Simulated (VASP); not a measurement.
# GW-BSE spectrum of BAs, part 2 of 2

Aim: the optical spectrum of BAs with the electron-hole interaction. The cell is of the zinc-blende type, one of the forms listed for this formula. The start is a cell from a database of measured crystal structures.

VASP 6.6.1, plane waves and PAW; the level of theory is named at each step.

So far, lowest excitation (eV): step 2 (BSE, Tamm-Dancoff, BSE on G0W0 on PBE) 3.85; step 3 (without the electron-hole attraction) 4.04.

## (4) Independent quasiparticles

This step: BSE on G0W0 on PBE, independent quasiparticles; plane waves and PAW (B_GW, As_GW) (VASP 6.6.1).

With LADDER and LHARTREE off the pairs don't interact at all, so the lowest line must equal the direct gap.

Input file INCAR:

```
SYSTEM = BAs
PREC = Accurate
ENCUT = 340
ISMEAR = 0
SIGMA = 0.01
LREAL = .FALSE.
GGA = PE
NBANDS = 64
ALGO = BSE
NBANDSO = 4
NBANDSV = 4
OMEGAMAX = 25
NEDOS = 1000
CSHIFT = 0.1
PRECFOCK = Fast
LWAVE = .FALSE.
LCHARG = .FALSE.
ENCUTGW = 100
ANTIRES = 0
LADDER = .FALSE.
LHARTREE = .FALSE.
```

Input file POSCAR:

```
BAs
1.0
    0.0000000000      2.3885000000      2.3885000000
    2.3885000000      0.0000000000      2.3885000000
    2.3885000000      2.3885000000      0.0000000000
B As
1 1
Direct
    0.0000000000      0.0000000000      0.0000000000
    0.2500000000      0.2500000000      0.2500000000
```

Input file KPOINTS:

```
Automatic mesh
0
Gamma
8 8 8
0 0 0
```

The projector-augmented-wave data sets are B_GW and As_GW (PBE family, release 64).

Started as:

```console
> mpirun -np 8 vasp_std
```

The program printed:

```text
[banner, memory and clock lines left out]
 LDA part: xc-table for (Slater+PW92), standard interpolation
 found WAVECAR, reading the header
 POSCAR, INCAR and KPOINTS ok, starting setup
 FFT: planning ... GRIDC
 FFT: planning ... GRID_SOFT
 FFT: planning ... GRID
 reading WAVECAR
 the WAVECAR file was read successfully
 initial charge from wavefunction
 available memory per node:     80.24 GB, setting MAXMEM to     82167

 Doing            0  frequencies on each core in blocks of            0
 parallelization over k-points
 Using distributed matrix
 Using distributed eigensolver
 allocating two-electron 4 orbital integral table    4    4    4    4
 BSE setting up matrix
 available memory per node:     80.08 GB, setting MAXMEM to     82004
 Calculate matrix elements of the BSE Hamiltonian:
 Workload is divided into blocks of two-electron 4 orbital integrals computed in
  parallel.
 Each block/integral has dimensions  of (   4,   4,   4,   4) orbitals
 Total number of blocks/integrals:               131328
 Number of spins:                                     1
 Number of kpoints:                                 512
 Spin channel:                                        1
  Number of blocks of unoccupied bands:               1
  Number of blocks of occupied bands:                 1
 Number of rows/columns of blocks:                  512

                                                        Time (sec)
               Integrals                 Ranks       Real         CPU
  [         1 -       4096/    131328]     8         0.28        0.00
  [      4097 -       8192/    131328]     8         0.53        0.00
  [      8193 -      12288/    131328]     8         0.76        0.00
  [     12289 -      16384/    131328]     8         1.02        0.00
  [     16385 -      20480/    131328]     8         1.28        0.00
  [     20481 -      24576/    131328]     8         1.65        0.00
  [     24577 -      28672/    131328]     8         2.05        0.00
  [     28673 -      32768/    131328]     8         2.45        0.00
  [     32769 -      36864/    131328]     8         2.90        0.00
  [     36865 -      40960/    131328]     8         3.27        0.00
  [     40961 -      45056/    131328]     8         3.64        0.00
  [     45057 -      49152/    131328]     8         3.94        0.00
  [     49153 -      53248/    131328]     8         4.18        0.00
  [     53249 -      57344/    131328]     8         4.47        0.00
  [     57345 -      61440/    131328]     8         4.82        0.00
  [     61441 -      65536/    131328]     8         5.13        0.00
  [     65537 -      69632/    131328]     8         5.36        0.00
  [     69633 -      73728/    131328]     8         5.64        0.00
  [     73729 -      77824/    131328]     8         5.93        0.00
  [     77825 -      81920/    131328]     8         6.15        0.00
  [     81921 -      86016/    131328]     8         6.37        0.00
  [     86017 -      90112/    131328]     8         6.57        0.00
  [     90113 -      94208/    131328]     8         6.85        0.00
  [     94209 -      98304/    131328]     8         7.10        0.00
  [     98305 -     102400/    131328]     8         7.33        0.00
  [    102401 -     106496/    131328]     8         7.58        0.00
  [    106497 -     110592/    131328]     8         7.88        0.00
  [    110593 -     114688/    131328]     8         8.09        0.00
  [    114689 -     118784/    131328]     8         8.32        0.00
  [    118785 -     122880/    131328]     8         8.63        0.00
  [    122881 -     126976/    131328]     8         8.85        0.00
  [    126977 -     131072/    131328]     8         9.10        0.00
  [    131073 -     131328/    131328]     8         9.15        0.00

[... 7 parts as in an earlier step ...]
```

It took 1.8 min on 8 MPI ranks of AMD EPYC 7R43, shared host; peak memory 4.6 GiB.

Parts of OUTCAR (step 4):

```text
The static configuration has the point symmetry T_d .

 Found     29 irreducible k-points:

   NELECT =       8.0000    total number of electrons

 E-fermi :   6.6971

[... 8 parts as in an earlier step ...]
```

This step gave:

```
lowest excitation : 4.036 eV
```

The imaginary dielectric function, xx has structure finer than the step of the table below, so its rows give means over 1 eV, whole bins alone (the curve runs from 0 to 25 eV). Peaks (eV: height): 5.3: 22.6, 6.3: 54.8, 7.4: 14.9, 8.6: 16.4.

From 4 filled and 4 empty bands alone, without any pair above OMEGAMAX = 25 eV, so strength is missing wherever others contribute; lines are broadened by CSHIFT, which also makes the tail under the first line. Table of imaginary dielectric function, xx by photon energy; means over each step:

| photon energy (eV) | imaginary dielectric function, xx |
| --- | --- |
| 1 | 0.0471 |
| 2 | 0.118 |
| 3 | 0.296 |
| 4 | 2.67 |
| 5 | 14.1 |
| 6 | 27.9 |
| 7 | 10.1 |
| 8 | 10.6 |
| 9 | 8.97 |
| 10 | 2.22 |
| 11 | 1.34 |
| 12 | 1.56 |
| 13 | 0.955 |
| 14 | 0.672 |
| 15 | 0.503 |
| 16 | 0.363 |
| 17 | 0.127 |
| 18 | 0.189 |
| 19 | 0.131 |
| 20 | 0.0730 |
| 21 | 0.0449 |
| 22 | 0.0440 |
| 23 | 0.0208 |
| 24 | 0.00920 |

The lowest excitation lies at 4.036 eV, +184 meV against the Tamm-Dancoff singlet. No second mesh in this session tests these energies, peaks and heights.

## (5) Summary

This step: BSE on G0W0 on PBE; plane waves and PAW (VASP 6.6.1).

Derived from the runs above.

Numbers from this step:

| Quantity | Value |
| --- | --- |
| smallest direct quasiparticle gap on the mesh | 4.036 eV |

Cost is wall time times ranks on a shared host, for this step alone, without the steps before it. Excitations by level:

| level | first excitation (eV) | cost (core minutes) |
| --- | --- | --- |
| BSE, Tamm-Dancoff | 3.851 | 27.2 |
| without the electron-hole attraction | 4.037 | 18.93 |
| independent quasiparticles | 4.036 | 14.27 |

## (6) Summary of results

```json
{
 "BSE, Tamm-Dancoff": "lowest vertical excitation 3.851 eV; direct gap 4.036 eV",
 "without the electron-hole attraction": "lowest vertical excitation 4.037 eV; direct gap 4.036 eV",
 "independent quasiparticles": "lowest vertical excitation 4.036 eV; direct gap 4.036 eV"
}
```

**Reading.** The Bethe-Salpeter equation puts the lowest vertical singlet excitation at 3.851 eV, 0.18 eV below the direct gap of 4.036 eV; the states within 10 meV of it carry 46 % of the strength of the strongest such group among the lowest 40 states. The attraction moves the centre of weight of eps2 xx over the computed range by -1.27 eV against the run without the attraction. The spectra were run on one mesh, so the distance from the gap isn't shown to be converged; coarse meshes tend to overstate it. Only the bands set by NBANDSO and NBANDSV form pairs, and any pair above OMEGAMAX = 25 eV is dropped, so the spectrum is that of this window; the window can cut degenerate bands. Spin-orbit coupling is left out; with As in the cell it can split or shift band edges, by an amount that depends on which atoms form them and isn't tested here. Not tabulated here, as repeats of values shown or as unfit to read for their mesh, reference level or band range: eps1 curves and static values (BSE, independent quasiparticles, without the electron-hole attraction); line lists of runs without attraction (independent quasiparticles, without the electron-hole attraction).

[Lines on the potential files, build, host, timing and source positions are cut from VASP's logs without a mark.]

[Logs are printed without paths, hosts, clocks, repeated set-up lines and the standing remarks that a program may print on its own settings, such as how far it seeks lower states.]

[Hosts, paths, dates, database ids (printed as entryN), source tags and the programs' standing remarks are cut or masked in the printed files.]

[Pressures printed for these runs are not shown converged in the cutoff: they can be off by several GPa and have the wrong sign.]

[In band tables of VASP the shares of atoms and orbitals are scaled to a sum of 1 inside the atoms' spheres.]
